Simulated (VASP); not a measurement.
# TiSb2 (I4/mcm) in VASP: further runs

The runs below take TiSb2 through relaxation of shape and atoms at fixed volume, with PBEsol.

Everything below comes from runs of VASP 6.6.1. Logs are shortened: lines on timing, memory, paths and dates and some standing lists are left out, and cuts for length are marked.

**1. The cell of the first run**

The structure is tetragonal, space group I4/mcm (No. 140). The conventional cell has a = 6.831 Å, b = 6.831 Å, c = 5.930 Å, α = 90.00°, β = 90.00°, γ = 90.00°. Within 3.9 Å of Ti (site symmetry 422) lie 2 Ti at 2.97 Å and 8 Sb at 2.99 Å. Sb (site symmetry m2m) has 11 Sb at 2.95 to 3.66 Å and 4 Ti at 2.99 Å within 3.9 Å.

**2. Relaxation of shape and atoms at fixed volume, PBEsol (23.06 Å³/atom)**

File INCAR:

```
  PREC = Accurate
  ENCUT = 600
  EDIFF = 1E-6
  ISMEAR = 0
  SIGMA = 0.1
  LREAL = False
  LASPH = True
  NELM = 60
  ALGO = Normal
  ISIF = 4
  LWAVE = False
  LCHARG = False
  GGA = PS
  IBRION = 2
  NSW = 50
  EDIFFG = -0.01
```

File KPOINTS:

```
Automatic mesh
0
Gamma
  8 8 8
```

File POSCAR:

```
TiSb2
1.0
   -3.4154074736      3.4154074736      2.9651266921
    3.4154074736     -3.4154074736      2.9651266921
    3.4154074736      3.4154074736     -2.9651266921
Ti Sb
2 4
Direct
    0.2500000000      0.2500000000      0.0000000000
    0.7500000000      0.7500000000      0.0000000000
    0.6526966846      0.1526966846      0.8053933691
    0.1526966846      0.3473033154      0.5000000000
    0.3473033154      0.8473033154      0.1946066309
    0.8473033154      0.6526966846      0.5000000000
```

Potentials or basis: VASP PAW PBE potentials, release 64 (Ti_sv, Sb).

Run with:

```
> cat potpaw_PBE.64/Ti_sv/POTCAR potpaw_PBE.64/Sb/POTCAR > POTCAR
> mpirun -np 1 vasp_std > vasp.out
```

OUTCAR:

```text
PREC = Accurate
   ENCUT = 600
   EDIFF = 1E-6
   ISMEAR = 0
   LREAL = False
   LASPH = True
   NELM = 60
   ISIF = 4
   GGA = PS
   IBRION = 2
   NSW = 50
   EDIFFG = -0.01

 ion  position               nearest neighbor table
   1  0.250  0.250  0.000-   6 2.99   4 2.99   4 2.99   6 2.99   5 2.99   3 2.99   5 2.99   3 2.99

   2  0.750  0.750  0.000-   4 2.99   6 2.99   6 2.99   4 2.99   3 2.99   5 2.99   3 2.99   5 2.99

   3  0.653  0.153  0.805-   5 2.95   2 2.99   1 2.99   2 2.99   1 2.99   5 3.51   5 3.51   6 3.63
                             4 3.63   4 3.63   6 3.63   6 3.66   4 3.66   4 3.66   6 3.66
   4  0.153  0.347  0.500-   6 2.95   1 2.99   2 2.99   1 2.99   2 2.99   6 3.51   6 3.51   5 3.63
                             3 3.63   3 3.63   5 3.63   3 3.66   5 3.66   3 3.66   5 3.66
   5  0.347  0.847  0.195-   3 2.95   1 2.99   2 2.99   1 2.99   2 2.99   3 3.51   3 3.51   6 3.63
                             4 3.63   6 3.63   4 3.63   6 3.66   4 3.66   6 3.66   4 3.66
   6  0.847  0.653  0.500-   4 2.95   2 2.99   1 2.99   2 2.99   1 2.99   4 3.51   4 3.51   5 3.63
                             3 3.63   3 3.63   5 3.63   3 3.66   5 3.66   5 3.66   3 3.66

  LATTYP: Found a body centered tetragonal cell.
 ALAT       =     6.8308149472
 C/A-ratio  =     0.8681619148

  Lattice vectors:

 A1 = (  -3.4154074736,   3.4154074736,   2.9651266921)
 A2 = (   3.4154074736,  -3.4154074736,   2.9651266921)
 A3 = (   3.4154074736,   3.4154074736,  -2.9651266921)

Analysis of symmetry for initial positions (statically):
=====================================================================
 Subroutine PRICEL returns:
 Original cell was already a primitive cell.

 Routine SETGRP: Setting up the symmetry group for a
 body centered tetragonal supercell.

 Subroutine GETGRP returns: Found 16 space group operations
 (whereof  8 operations were pure point group operations)
 out of a pool of 16 trial point group operations.

The static configuration has the point symmetry C_4h.
 The point group associated with its full space group is D_4h.

Analysis of symmetry for dynamics (positions and initial velocities):
=====================================================================
 Subroutine PRICEL returns:
 Original cell was already a primitive cell.

 Routine SETGRP: Setting up the symmetry group for a
 body centered tetragonal supercell.

 Subroutine GETGRP returns: Found 16 space group operations
 (whereof  8 operations were pure point group operations)
 out of a pool of 16 trial point group operations.

The dynamic configuration has the point symmetry C_4h.
 The point group associated with its full space group is D_4h.

 Subroutine INISYM returns: Found 16 space group operations
[... 118 lines left out ...]
   EMIN   =  10.00;   EMAX   =-10.00  energy-range for DOS
   EFERMI =   0.00;   METHOD = LEGACY
   ISMEAR =     0;   SIGMA  =   0.10  broadening in eV -4-tet -1-fermi 0-gaus
   EFERMI_NEDOS =   21; number of points for ismear=-14 and -15
   IALGO  =     38    algorithm
   IMIX   =      4    mixing-type and parameters
     AMIX     =   0.40;   BMIX     =  1.00
     AMIX_MAG =   1.60;   BMIX_MAG =  1.00
  volume/ion in A,a.u.               =      23.06       155.61
  Fermi-wavevector in a.u.,A,eV,Ry     =   1.117454  2.111682 16.989639  1.248703
  Thomas-Fermi vector in A             =   2.254077
   LORBIT       =      0    0 simple, 1 ext, 2 COOP (PROOUT), +10 PAW based schemes
   GGA     = PS    functional components
   LHFCALC =     F    Hartree Fock is set to
   AEXX    =    0.0000 exact exchange contribution
   IVDW    =     0    specifies the selected vdW correction
   LEPSILON=     F    determine dielectric tensor
   LRPA    =     F    only Hartree local field effects (RPA)
 conjugate gradient relaxation of ions
 non-spin polarized calculation
 Gauss-broadening in eV      SIGMA  =   0.10
  energy-cutoff  :      600.00
  volume of cell :      138.35
 maximum number of plane-waves:      4655
 NGX is ok and might be reduce to    48
   NGX = 23   NGY = 23   NGZ = 23

--------------------------------------- Ionic step        1  -------------------------------------------

 number of electron      44.0000002 magnetization

 Free energy of the ion-electron system (eV)
  ---------------------------------------------------
  ext. energy  EPLUGINS =         0.00000000
  ---------------------------------------------------
  free energy    TOTEN  =       -37.42304900 eV

  energy without entropy =      -37.41506096  energy(sigma->0) =      -37.41905498

------------------------ aborting loop because EDIFF is reached ----------------------------------------

  FORCE on cell =-STRESS in cart. coord.  units (eV):
  Direction    XX          YY          ZZ          XY          YZ          ZX
  --------------------------------------------------------------------------------------
  -------------------------------------------------------------------------------------
  Total       -6.6095445     -6.6095445     -6.3554950      0.0000000      0.0000000      0.0000000
  in kB      -76.5409445    -76.5409445    -73.5989591      0.0000000      0.0000000      0.0000000
  external PRESSURE =     -75.5602827 kB  Pullay stress =       0.0000000 kB
[... 67 lines left out ...]
--------------------------------------- Ionic step        3  -------------------------------------------

 number of electron      44.0000002 magnetization

 Free energy of the ion-electron system (eV)
  ---------------------------------------------------
  ext. energy  EPLUGINS =         0.00000000
  ---------------------------------------------------
  free energy    TOTEN  =       -37.42343806 eV

  energy without entropy =      -37.41560580  energy(sigma->0) =      -37.41952193

 E-fermi :   8.6667     XC(G=0): -10.7552

 val. band max:        8.6330849536   @ k =  -0.2500  -0.3750   0.2500
 cond. band min:       8.6755236446   @ k =   0.3750   0.2500   0.1250
 fundamental gap:      0.0424386909
 Fermi energy:         8.6667228420

 k-point     1 :       0.0000    0.0000    0.0000
  band No.  band energies     occupation
      1     -48.2808      2.00000
      2     -48.2489      2.00000
      3     -24.7250      2.00000
      4     -24.6847      2.00000
      5     -24.6847      2.00000
      6     -24.6519      2.00000
[... 685 lines left out ...]
     25       9.9292      0.00000
     26       9.9292      0.00000

 [... further k-points ...]

------------------------ aborting loop because EDIFF is reached ----------------------------------------

  FORCE on cell =-STRESS in cart. coord.  units (eV):
  Direction    XX          YY          ZZ          XY          YZ          ZX
  --------------------------------------------------------------------------------------
  -------------------------------------------------------------------------------------
  Total       -6.5013711     -6.5013711     -6.5028494      0.0000000      0.0000000     -0.0000000
  in kB      -75.2882576    -75.2882576    -75.3053765      0.0000000      0.0000000     -0.0000000
  external PRESSURE =     -75.2939639 kB  Pullay stress =       0.0000000 kB
[... 21 lines left out ...]
  FREE ENERGIE OF THE ION-ELECTRON SYSTEM (eV)
  ---------------------------------------------------
  free  energy   TOTEN  =       -37.4234380596 eV

  energy  without entropy=      -37.4156058049  energy(sigma->0) =      -37.41952193

 reached required accuracy - stopping structural energy minimisation
```

OSZICAR:

```text
N       E                     dE             d eps       ncg     rms          rms(c)
DAV:   1     0.455437189067E+03    0.45544E+03   -0.21121E+04  3076   0.179E+03
DAV:   2     0.213930531466E+02   -0.43404E+03   -0.42861E+03  3158   0.469E+02
DAV:   3    -0.351069643908E+02   -0.56500E+02   -0.55513E+02  5180   0.140E+02
DAV:   4    -0.402862094833E+02   -0.51792E+01   -0.51313E+01  4904   0.381E+01
[... 21 lines left out ...]
DAV:   2    -0.374236050010E+02    0.25844E-03   -0.26916E-03  3540   0.332E-01    0.875E-02
DAV:   3    -0.374234933614E+02    0.11164E-03   -0.80384E-04  4316   0.182E-01    0.471E-02
DAV:   4    -0.374234396990E+02    0.53662E-04   -0.34031E-04  4466   0.107E-01    0.735E-03
DAV:   5    -0.374234383573E+02    0.13417E-05   -0.26960E-05  3852   0.289E-02    0.353E-03
DAV:   6    -0.374234380596E+02    0.29769E-06   -0.12346E-06  2736   0.713E-03
   3 F= -.37423438E+02 E0= -.37419522E+02  d E =-.389056E-03
```

CONTCAR:

```text
TiSb2
   1.00000000000000
    -3.4108827109937998    3.4108827109937998    2.9729987853100770
     3.4108827109937998   -3.4108827109937998    2.9729987853100770
     3.4108827109937998    3.4108827109937998   -2.9729987853100770
  Ti              Sb
     2     4
Direct
     0.2500000000000000    0.2500000000000000    0.0000000000000000
     0.7500000000000000    0.7500000000000000    0.0000000000000000
     0.6525327354402800    0.1525327354402800    0.8050654707805581
     0.1525327354402800    0.3474672645597200    0.5000000000000000
     0.3474672645597200    0.8474672645597200    0.1949345292194419
     0.8474672645597200    0.6525327354402800    0.5000000000000000

  0.00000000E+00  0.00000000E+00  0.00000000E+00
  0.00000000E+00  0.00000000E+00  0.00000000E+00
  0.00000000E+00  0.00000000E+00  0.00000000E+00
  0.00000000E+00  0.00000000E+00  0.00000000E+00
  0.00000000E+00  0.00000000E+00  0.00000000E+00
  0.00000000E+00  0.00000000E+00  0.00000000E+00
```

It took 4 min on 1 thread of Intel Xeon 6975P-C (Granite Rapids), shared host; peak memory 0.49 GiB.

Results:

```
Free energy               : -37.4234 eV
Energy gained by relaxing : 0.1 meV/atom
Ionic steps               : 3
Pressure after relaxing   : -7.5 GPa
Band gap on the k mesh    : zero (bands 22 and 23 overlap by 0.52 eV)
```

The path:
```tsv
step	energy change (eV)	largest force (eV/Å)	pressure (GPa)	volume (Å³)
1	0.0000	0.0168	-7.56	138.35
2	-0.0003	0.0079	-7.55	138.35
3	-0.0004	0.0008	-7.53	138.35
```

Final structure:
```
CELL_PARAMETERS angstrom
-3.41088 3.41088 2.97300
3.41088 -3.41088 2.97300
3.41088 3.41088 -2.97300
ATOMIC_POSITIONS crystal
Ti 0.25000 0.25000 0.00000
Ti 0.75000 0.75000 0.00000
Sb 0.65253 0.15253 0.80507
Sb 0.15253 0.34747 0.50000
Sb 0.34747 0.84747 0.19493
Sb 0.84747 0.65253 0.50000
```

Levels at points of the mesh, in eV from the Fermi level:
| k point | band 19 | band 20 | band 21 | band 22 | band 23 | band 24 | band 25 | band 26 |
| --- | --- | --- | --- | --- | --- | --- | --- | --- |
| (0.00, 0.00, 0.00) | -2.78 | -2.42 | -1.48 | -0.78 | 0.34 | 0.74 | 1.23 | 1.23 |
| (0.50, 0.00, 0.00) | -1.16 | -1.16 | -0.55 | -0.55 | 0.44 | 0.44 | 0.89 | 0.89 |
| (0.50, 0.50, 0.00) | -2.28 | -1.86 | -0.62 | -0.56 | 0.17 | 0.63 | 0.90 | 1.61 |
| (0.50, 0.50, 0.50) | -0.75 | -0.45 | -0.43 | 0.53 | 0.53 | 0.60 | 0.71 | 1.81 |

Caveat: the PAW data sets were made with another functional, which shifts forces and pressure a little; spin-orbit coupling is left out, which moves the levels of the heavy elements.

**3. Relaxation of shape and atoms at fixed volume, PBEsol (19.08 Å³/atom)**

This run uses another cell than the first one, of 19.08 Å³/atom.

File INCAR:

```
SYSTEM = TiSb2
PREC = Accurate ; ENCUT = 600
EDIFF = 1E-7 ; ISMEAR = 0
SIGMA = 0.1 ; LREAL = .False.
LASPH = .True. ; NELM = 100
ALGO = Normal ; ISIF = 4
LWAVE = .False. ; LCHARG = .False.
GGA = PS ; IBRION = 2
NSW = 50 ; EDIFFG = -0.01
```

File KPOINTS:

```
Automatic mesh
0
Gamma
  8 8 8
  0 0 0
```

File POSCAR:

```
TiSb2
1.0
   -3.2220427633      3.2220427633      2.7562233657
    3.2220427633     -3.2220427633      2.7562233657
    3.2220427633      3.2220427633     -2.7562233657
Ti Sb
2 4
Direct
    0.2500000000      0.2500000000      0.0000000000
    0.7500000000      0.7500000000      0.0000000000
    0.6532562927      0.1532562927      0.8065125854
    0.1532562927      0.3467437073      0.5000000000
    0.3467437073      0.8467437073      0.1934874146
    0.8467437073      0.6532562927      0.5000000000
```

Potentials or basis: VASP PAW PBE potentials, release 64 (Ti_sv, Sb).

Run with:

```
> cat potpaw_PBE.64/Ti_sv/POTCAR potpaw_PBE.64/Sb/POTCAR > POTCAR
> mpirun -np 1 vasp_std > vasp.out
```

It took 3.4 min on 1 thread of Intel Xeon 6975P-C (Granite Rapids), shared host; peak memory 0.45 GiB.

Results (log left out):

* Free energy: -37.3561 eV
* Energy gained by relaxing: 0.2 meV/atom
* Ionic steps: 2
* Pressure after relaxing: 11.7 GPa
* Band gap on the k mesh: zero (bands 22 and 23 overlap by 0.66 eV)

Forces on the atoms (eV/Å):
```
Ti   0.000  0.000  0.000
Ti   0.000  0.000  0.000
Sb   0.002  0.002  0.000
Sb  -0.002  0.002  0.000
Sb  -0.002 -0.002  0.000
Sb   0.002 -0.002  0.000
```

Stress tensor (GPa, compression positive):
```
11.74  0.00  0.00
 0.00 11.74  0.00
 0.00  0.00 11.62
```

The path:
```tsv
step	energy change (eV)	largest force (eV/Å)	pressure (GPa)	volume (Å³)
1	0.0000	0.0721	11.77	114.46
2	-0.0015	0.0027	11.70	114.46
```

Final structure:
```
CELL_PARAMETERS angstrom
-3.22680 3.22680 2.74811
3.22680 -3.22680 2.74811
3.22680 3.22680 -2.74811
ATOMIC_POSITIONS crystal
Ti 0.25000 0.25000 0.00000
Ti 0.75000 0.75000 0.00000
Sb 0.65364 0.15364 0.80728
Sb 0.15364 0.34636 0.50000
Sb 0.34636 0.84636 0.19272
Sb 0.84636 0.65364 0.50000
```

Levels at points of the mesh, in eV from the Fermi level:
```tsv
k point	band 18	band 19	band 20	band 21	band 22	band 23	band 24	band 25	band 26
(0.00, 0.00, 0.00)	-3.47	-3.47	-2.50	-2.00	-1.10	0.39	0.85	1.72	1.72
(0.50, 0.00, 0.00)	-2.13	-1.38	-1.38	-0.64	-0.64	0.53	0.53	1.08	1.08
(0.50, 0.50, 0.00)	-3.03	-2.71	-2.04	-0.94	-0.83	0.49	0.72	1.29	2.15
(0.50, 0.50, 0.50)	-2.40	-0.75	-0.67	-0.54	0.63	0.63	0.68	0.81	2.19
```

Caveat: the PAW data sets were made with another functional, which shifts forces and pressure a little; spin-orbit coupling is left out, which moves the levels of the heavy elements.

[end of part 1 of 2]

The gap in the log of VASP goes by the Fermi energy; the results here count the filled bands.